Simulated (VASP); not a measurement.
TaN: single point with LDA

Crystal: TaN.

```
CELL_PARAMETERS angstrom
0.00000 2.44597 1.72930
2.44597 0.00000 1.72930
2.44597 2.44597 0.00000
ATOMIC_POSITIONS crystal
Ta 0.50000 0.50000 0.50000
N 0.00000 0.00000 0.00000
```

* Program: VASP 6.6.1
* Task: single point
* Functional: LDA
* Potentials or basis: VASP PAW LDA potentials, release 64 (Ta_pv, N)
* Cutoff: 520 eV
* k mesh: 20 × 20 × 20
* Occupations: gaussian, width 0.15 eV
* Spin: no spin polarisation

```
Pressure               : 122.5 GPa
Band gap on the k mesh : none (metal or under the smearing width)
```

Stress tensor (GPa, compression positive):
```
-10.06   0.00   0.00
  0.00 -10.06   0.00
  0.00   0.00 387.48
```

Levels at points of the mesh, in eV from the Fermi level:
```csv
k point,band 5,band 6,band 7,band 8,band 9,band 10,band 11,band 12
"(0.00, 0.00, 0.00)",-4.34,-4.34,-4.14,-2.25,-2.25,-2.02,-0.43,1.40
"(0.50, 0.00, 0.00)",-10.37,-8.98,-8.63,0.80,3.67,4.03,5.72,6.28
"(0.50, 0.50, 0.00)",-5.74,-5.44,-5.44,-1.56,3.22,3.22,3.67,6.33
"(0.50, 0.00, 0.50)",-7.12,-4.63,-4.17,-1.07,-0.74,2.17,4.08,6.13
```

It took 81 s on 1 thread of Intel(R) Xeon(R) 6975P-C (Granite Rapids), with other jobs on the host, peak memory 0.31 GiB.

Caveat: the pressure on the cell as given is tens of GPa. Spin-orbit coupling is left out, which matters for the levels of Ta.
